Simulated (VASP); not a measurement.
# SbPt (P-3m1) in VASP: single point with PBE

Aim: the single point of SbPt with PBE.

All numbers are computed with VASP 6.6.1; they aren't measurements. Logs are shortened: lines on timing, memory, paths and dates and some standing lists are left out, and cuts for length are marked.

### Step 1. The cell of the first run

Symmetry: P-3m1, No. 164, trigonal system. Conventional cell: a = 4.011 Å, b = 4.011 Å, c = 5.151 Å, α = 90.00°, β = 90.00°, γ = 120.00°. Sb (site symmetry 3m) has 6 Pt at 2.51 to 2.83 Å and 3 Sb at 3.00 Å within 3.3 Å. Within 3.4 Å of Pt (site symmetry -3m) lie 2 Pt at 2.58 Å and 6 Sb at 2.83 Å. Within 3.3 Å of Pt (site symmetry -3m) lie 6 Sb at 2.51 Å and 2 Pt at 2.58 Å.

### Step 2. Single point, PBE (strained and its atoms moved)

Contents of INCAR:

```
SYSTEM = SbPt
  ALGO = Fast
  EDIFF = 1E-7
  ENCUT = 520
  GGA = PE
  ISIF = 2
  ISMEAR = 0
  LASPH = .TRUE.
  LCHARG = .FALSE.
  LREAL = .FALSE.
  LWAVE = .FALSE.
  NBANDS = 23
  NELM = 100
  PREC = Accurate
  SIGMA = 0.1
```

Contents of KPOINTS:

```
k-points
0
G
  12 12 8
  0 0 0
```

Contents of POSCAR:

```
SbPt
1.0
    4.0112604318      0.0000000000      0.0000000000
   -2.0056302159      3.4738534351      0.0000000000
    0.0000000000      0.0000000000      5.1505200000
Sb Pt
2 2
Direct
    0.3333333333      0.6666666667      0.3146113652
    0.6666666667      0.3333333333      0.6853886348
    0.0000000000      0.0000000000      0.0000000000
    0.0000000000      0.0000000000      0.5000000000
```

Potentials or basis: VASP PAW PBE potentials, release 64 (Sb, Pt).

Launch:

```sh
$ cat potpaw_PBE.64/Sb/POTCAR potpaw_PBE.64/Pt/POTCAR > POTCAR
$ mpirun -np 1 vasp_std > vasp.out
```

OUTCAR:

```text
SYSTEM = SbPt
   EDIFF = 1E-7
   ENCUT = 520
   GGA = PE
   ISIF = 2
   ISMEAR = 0
   LASPH = .TRUE.
   LREAL = .FALSE.
   NELM = 100
   PREC = Accurate

 ion  position               nearest neighbor table
   1  0.333  0.667  0.315-   4 2.51   4 2.51   4 2.51   3 2.83   3 2.83   3 2.83   2 3.00   2 3.00
                             2 3.00
   2  0.667  0.333  0.685-   4 2.51   4 2.51   4 2.51   3 2.83   3 2.83   3 2.83   1 3.00   1 3.00
                             1 3.00
   3  0.000  0.000  0.000-   4 2.58   4 2.58   1 2.83   2 2.83   1 2.83   2 2.83   2 2.83   1 2.83

   4  0.000  0.000  0.500-   1 2.51   2 2.51   1 2.51   2 2.51   2 2.51   1 2.51   3 2.58   3 2.58

  LATTYP: Found a hexagonal cell.
 ALAT       =     4.0112604318
 C/A-ratio  =     1.2840153582

  Lattice vectors:

 A1 = (   4.0112604318,   0.0000000000,   0.0000000000)
 A2 = (  -2.0056302159,   3.4738534351,   0.0000000000)
 A3 = (   0.0000000000,   0.0000000000,   5.1505200000)

Analysis of symmetry for initial positions (statically):
=====================================================================
 Subroutine PRICEL returns:
 Original cell was already a primitive cell.

 Routine SETGRP: Setting up the symmetry group for a
 hexagonal supercell.

 Subroutine GETGRP returns: Found 12 space group operations
 (whereof 12 operations were pure point group operations)
 out of a pool of 24 trial point group operations.

The static configuration has the point symmetry D_3d.

Analysis of symmetry for dynamics (positions and initial velocities):
=====================================================================
 Subroutine PRICEL returns:
 Original cell was already a primitive cell.

 Routine SETGRP: Setting up the symmetry group for a
 hexagonal supercell.

 Subroutine GETGRP returns: Found 12 space group operations
 (whereof 12 operations were pure point group operations)
 out of a pool of 24 trial point group operations.

The dynamic configuration has the point symmetry D_3d.

 Subroutine INISYM returns: Found 12 space group operations
 (whereof 12 operations are pure point group operations),
 and found     1 'primitive' translations

----------------------------------------------------------------------------------------

                                     Primitive cell

  volume of cell :      71.7701

  direct lattice vectors                    reciprocal lattice vectors
     4.011260432  0.000000000  0.000000000     0.249298199  0.143932382  0.000000000
    -2.005630216  3.473853435  0.000000000     0.000000000  0.287864764  0.000000000
     0.000000000  0.000000000  5.150520000     0.000000000  0.000000000  0.194155153

  length of vectors
     4.011260432  4.011260432  5.150520000     0.287864764  0.287864764  0.194155153

  position of ions in fractional coordinates (direct lattice)
     0.333333333  0.666666667  0.314611365
     0.666666667  0.333333333  0.685388635
     0.000000000  0.000000000  0.000000000
     0.000000000  0.000000000  0.500000000

  ion indices of the primitive-cell ions
   primitive index   ion index
                 1           1
                 2           2
                 3           3
                 4           4

----------------------------------------------------------------------------------------

 KPOINTS: k-points

Automatic generation of k-mesh.
 Grid dimensions read from file:
 generate k-points for:   12   12    8

 Generating k-lattice:

  Cartesian coordinates                     Fractional coordinates (reciprocal lattice)
     0.020774850  0.011994365  0.000000000     0.083333333 -0.000000000  0.000000000
     0.000000000  0.023988730  0.000000000     0.000000000  0.083333333  0.000000000
     0.000000000  0.000000000  0.024269394     0.000000000  0.000000000  0.125000000

  Length of vectors
     0.023988730  0.023988730  0.024269394

  Shift w.r.t. Gamma in fractional coordinates (k-lattice)
     0.000000000  0.000000000  0.000000000

 Subroutine IBZKPT returns following result:
 ===========================================

 Found    131 irreducible k-points:

 Following reciprocal coordinates:
            Coordinates               Weight
  0.000000  0.000000  0.000000      1.000000
  0.083333  0.000000  0.000000      6.000000
  0.166667 -0.000000  0.000000      6.000000
  0.250000 -0.000000  0.000000      6.000000
  0.333333  0.000000  0.000000      6.000000
  0.416667 -0.000000  0.000000      6.000000
[... 16 lines left out ...]
  0.166667 -0.000000  0.125000      6.000000
  0.000000  0.166667  0.125000      6.000000
 [... further k-points ...]
   k-points           NKPTS =    131   k-points in BZ     NKDIM =    131   number of bands    NBANDS=     23
   number of dos      NEDOS =    301   number of ions     NIONS =      4
   total plane-waves  NPLWV =  36000
   dimension x,y,z NGX =    30 NGY =   30 NGZ =   40
   dimension x,y,z NGXF=    60 NGYF=   60 NGZF=   80
   ions per type =               2   2
   NGX,Y,Z   is equivalent  to a cutoff of  12.43, 12.43, 12.91 a.u.
   NGXF,Y,Z  is equivalent  to a cutoff of  24.87, 24.87, 25.82 a.u.
 SYSTEM =  SbPt
   PREC   = accura    normal or accurate (medium, high low for compatibility)
   ISTART =      0    job   : 0-new  1-cont  2-samecut
   ICHARG =      2    charge: 1-file 2-atom 10-const
   ISPIN  =      1    spin polarized calculation?
   LNONCOLLINEAR =      F non collinear calculations
   LSORBIT =      F    spin-orbit coupling
   LASPH  =      T    aspherical Exc in radial PAW
   ENCUT  =  520.0 eV  38.22 Ry    6.18 a.u.   7.46  7.46  9.58*2*pi/ulx,y,z
   NELM   =    100;   NELMIN=  2; NELMDL= -5     # of ELM steps
   EDIFF  = 0.1E-06   stopping-criterion for ELM
   LREAL  =      F    real-space projection
   EDIFFG = 0.1E-05   stopping-criterion for IOM
   NSW    =      0    number of steps for IOM
   IBRION =     -1    ionic relax: 0-MD 1-quasi-New 2-CG
   NFREE  =      0    steps in history (QN), initial steepest desc. (CG)
   ISIF   =      2    stress and relaxation
   ISYM   =      2    0-nonsym 1-usesym 2-fastsym
   POTIM  = 0.5000    time-step for ionic-motion
   TEBEG  =    0.0;   TEEND  =   0.0 temperature during run
   PSTRESS=    0.0 pullay stress
   NELECT =      30.0000    total number of electrons
   NUPDOWN=      -1.0000    fix difference up-down
   EMIN   =  10.00;   EMAX   =-10.00  energy-range for DOS
   EFERMI =   0.00;   METHOD = LEGACY
   ISMEAR =     0;   SIGMA  =   0.10  broadening in eV -4-tet -1-fermi 0-gaus
   EFERMI_NEDOS =   21; number of points for ismear=-14 and -15
   IALGO  =     68    algorithm
   IMIX   =      4    mixing-type and parameters
     AMIX     =   0.40;   BMIX     =  1.00
     AMIX_MAG =   1.60;   BMIX_MAG =  1.00
  volume/ion in A,a.u.               =      17.94       121.08
  Fermi-wavevector in a.u.,A,eV,Ry     =   1.224055  2.313128 20.385739  1.498310
  Thomas-Fermi vector in A             =   2.359143
   LORBIT       =      0    0 simple, 1 ext, 2 COOP (PROOUT), +10 PAW based schemes
   GGA     = PE    functional components
   LHFCALC =     F    Hartree Fock is set to
   AEXX    =    0.0000 exact exchange contribution
   IVDW    =     0    specifies the selected vdW correction
   LEPSILON=     F    determine dielectric tensor
   LRPA    =     F    only Hartree local field effects (RPA)
 non-spin polarized calculation
 RMM-DIIS sequential band-by-band and
 Gauss-broadening in eV      SIGMA  =   0.10
  energy-cutoff  :      520.00
  volume of cell :       71.77
 maximum number of plane-waves:      1955
 NGX is ok and might be reduce to    30
   NGX = 15   NGY = 15   NGZ = 19

 number of electron      29.9999993 magnetization

 Free energy of the ion-electron system (eV)
  ---------------------------------------------------
  ext. energy  EPLUGINS =         0.00000000
  ---------------------------------------------------
  free energy    TOTEN  =       -19.08628753 eV

  energy without entropy =      -19.07626702  energy(sigma->0) =      -19.08127727

 E-fermi :  12.4046     XC(G=0): -12.0371

 val. band max:       12.4044910378   @ k =   0.1667  -0.0000   0.3750
 cond. band min:      12.4079344958   @ k =   0.0833   0.0000   0.2500
 fundamental gap:      0.0034434580
 Fermi energy:        12.4045777931

 k-point     1 :       0.0000    0.0000    0.0000
  band No.  band energies     occupation
      1      -2.7390      2.00000
      2       3.4406      2.00000
      3       3.9553      2.00000
      4       4.3558      2.00000
      5       4.3558      2.00000
      6       6.0583      2.00000
[... 15 lines left out ...]
     22      17.5015      0.00000
     23      20.3753      0.00000

 k-point     2 :       0.0833    0.0000    0.0000
  band No.  band energies     occupation
      1      -2.6363      2.00000
      2       3.0620      2.00000
      3       4.0147      2.00000
      4       4.4108      2.00000
      5       4.7238      2.00000
      6       6.0845      2.00000
[... 15 lines left out ...]
     22      17.8785      0.00000
     23      19.7803      0.00000

 k-point     3 :       0.1667   -0.0000    0.0000
  band No.  band energies     occupation
      1      -2.3321      2.00000
      2       2.4771      2.00000
      3       4.1684      2.00000
      4       4.5655      2.00000
      5       5.1282      2.00000
      6       6.1241      2.00000
[... 15 lines left out ...]
     22      18.8108      0.00000
     23      19.3363      0.00000

 k-point     4 :       0.2500   -0.0000    0.0000
  band No.  band energies     occupation
      1      -1.8406      2.00000
      2       1.9300      2.00000
      3       4.3320      2.00000
      4       4.7795      2.00000
      5       5.0217      2.00000
      6       6.1542      2.00000
[... 15 lines left out ...]
     22      18.7058      0.00000
     23      19.4499      0.00000

 k-point     5 :       0.3333    0.0000    0.0000
  band No.  band energies     occupation
      1      -1.1919      2.00000
      2       1.4378      2.00000
      3       4.2334      2.00000
      4       4.7325      2.00000
      5       4.9676      2.00000
      6       6.2643      2.00000
[... 15 lines left out ...]
     22      18.5376      0.00000
     23      19.7930      0.00000

 k-point     6 :       0.4167   -0.0000    0.0000
  band No.  band energies     occupation
      1      -0.4483      2.00000
      2       0.9433      2.00000
      3       3.7193      2.00000
      4       4.7183      2.00000
      5       5.0578      2.00000
      6       6.5729      2.00000
[... 15 lines left out ...]
     22      18.9577      0.00000
     23      20.7452      0.00000

 k-point     7 :       0.5000   -0.0000    0.0000
  band No.  band energies     occupation
      1       0.1661      2.00000
      2       0.4551      2.00000
      3       3.4599      2.00000
      4       4.7282      2.00000
      5       5.0773      2.00000
      6       6.5480      2.00000
[... 353 lines left out ...]
     22      17.6550      0.00000
     23      19.5445      0.00000

 k-point    21 :       0.0833    0.0000    0.1250
  band No.  band energies     occupation
      1      -2.5834      2.00000
      2       2.6540      2.00000
      3       4.1907      2.00000
      4       4.4581      2.00000
      5       4.8624      2.00000
      6       6.2877      2.00000
[... 15 lines left out ...]
     22      18.2048      0.00000
     23      19.0995      0.00000

 k-point    22 :       0.0000    0.0833    0.1250
  band No.  band energies     occupation
      1      -2.5835      2.00000
      2       2.6601      2.00000
      3       4.1943      2.00000
      4       4.4359      2.00000
      5       4.8733      2.00000
      6       6.2229      2.00000
[... 15 lines left out ...]
     22      18.0743      0.00000
     23      19.0903      0.00000

 k-point    23 :       0.1667   -0.0000    0.1250
  band No.  band energies     occupation
      1      -2.2799      2.00000
      2       2.2855      2.00000
      3       4.2072      2.00000
      4       4.6264      2.00000
      5       5.1267      2.00000
      6       6.1868      2.00000
[... 15 lines left out ...]
     22      18.5365      0.00000
     23      19.5816      0.00000

 k-point    24 :       0.0000    0.1667    0.1250
  band No.  band energies     occupation
      1      -2.2807      2.00000
      2       2.3146      2.00000
      3       4.1919      2.00000
      4       4.5793      2.00000
      5       5.1611      2.00000
      6       6.0137      2.00000
[... 15 lines left out ...]
     22      18.9362      0.00000
     23      19.7533      0.00000

 [... further k-points ...]

------------------------ aborting loop because EDIFF is reached ----------------------------------------

  FORCE on cell =-STRESS in cart. coord.  units (eV):
  Direction    XX          YY          ZZ          XY          YZ          ZX
  --------------------------------------------------------------------------------------
  -------------------------------------------------------------------------------------
  Total       20.8603831     20.8603831     20.0199963      0.0000000      0.0000000      0.0000000
  in kB      465.6819819    465.6819819    446.9213953      0.0000000      0.0000000      0.0000000
  external PRESSURE =     459.4284531 kB  Pullay stress =       0.0000000 kB

 VOLUME and BASIS-vectors are now :
 -----------------------------------------------------------------------------
  energy-cutoff  :      520.00
  volume of cell :       71.77
      direct lattice vectors                 reciprocal lattice vectors
     4.011260432  0.000000000  0.000000000     0.249298199  0.143932382  0.000000000
    -2.005630216  3.473853435  0.000000000     0.000000000  0.287864764  0.000000000
     0.000000000  0.000000000  5.150520000     0.000000000  0.000000000  0.194155153

 POSITION                                       TOTAL-FORCE (eV/Angst)
 -----------------------------------------------------------------------------------
     -0.00000      2.31590      1.62041        -0.000000      0.000000     -5.483367
      2.00563      1.15795      3.53011         0.000000     -0.000000      5.483367
      0.00000      0.00000      0.00000        -0.000000      0.000000      0.000000
      0.00000      0.00000      2.57526        -0.000000      0.000000      0.000000
 -----------------------------------------------------------------------------------
    total drift:                                0.000000     -0.000000      0.000000

  FREE ENERGIE OF THE ION-ELECTRON SYSTEM (eV)
  ---------------------------------------------------
  free  energy   TOTEN  =       -19.0862875282 eV

  energy  without entropy=      -19.0762670166  energy(sigma->0) =      -19.08127727
```

Run time: 94 s. Hardware: 1 thread of Intel Xeon 6975P-C (Granite Rapids), shared host; peak memory 0.33 GiB.

Results:

```yaml
Free_energy: -19.0863 eV
Pressure: 45.9 GPa
Largest_force: 5.483 eV/Å
Band_gap_on_the_k_mesh: zero (bands 15 and 16 overlap by 3.23 eV)
```

Forces on the atoms (eV/Å):
```
Sb   0.000  0.000 -5.483
Sb   0.000  0.000  5.483
Pt   0.000  0.000  0.000
Pt   0.000  0.000  0.000
```

Caveat: the cell differs from its parent crystal (strained and its atoms moved); the cell stands under pressure; spin-orbit coupling is left out, which moves the levels of the heavy elements; forces of over 1 eV/Å act on the atoms, so gaps and moduli don't describe the material at rest.
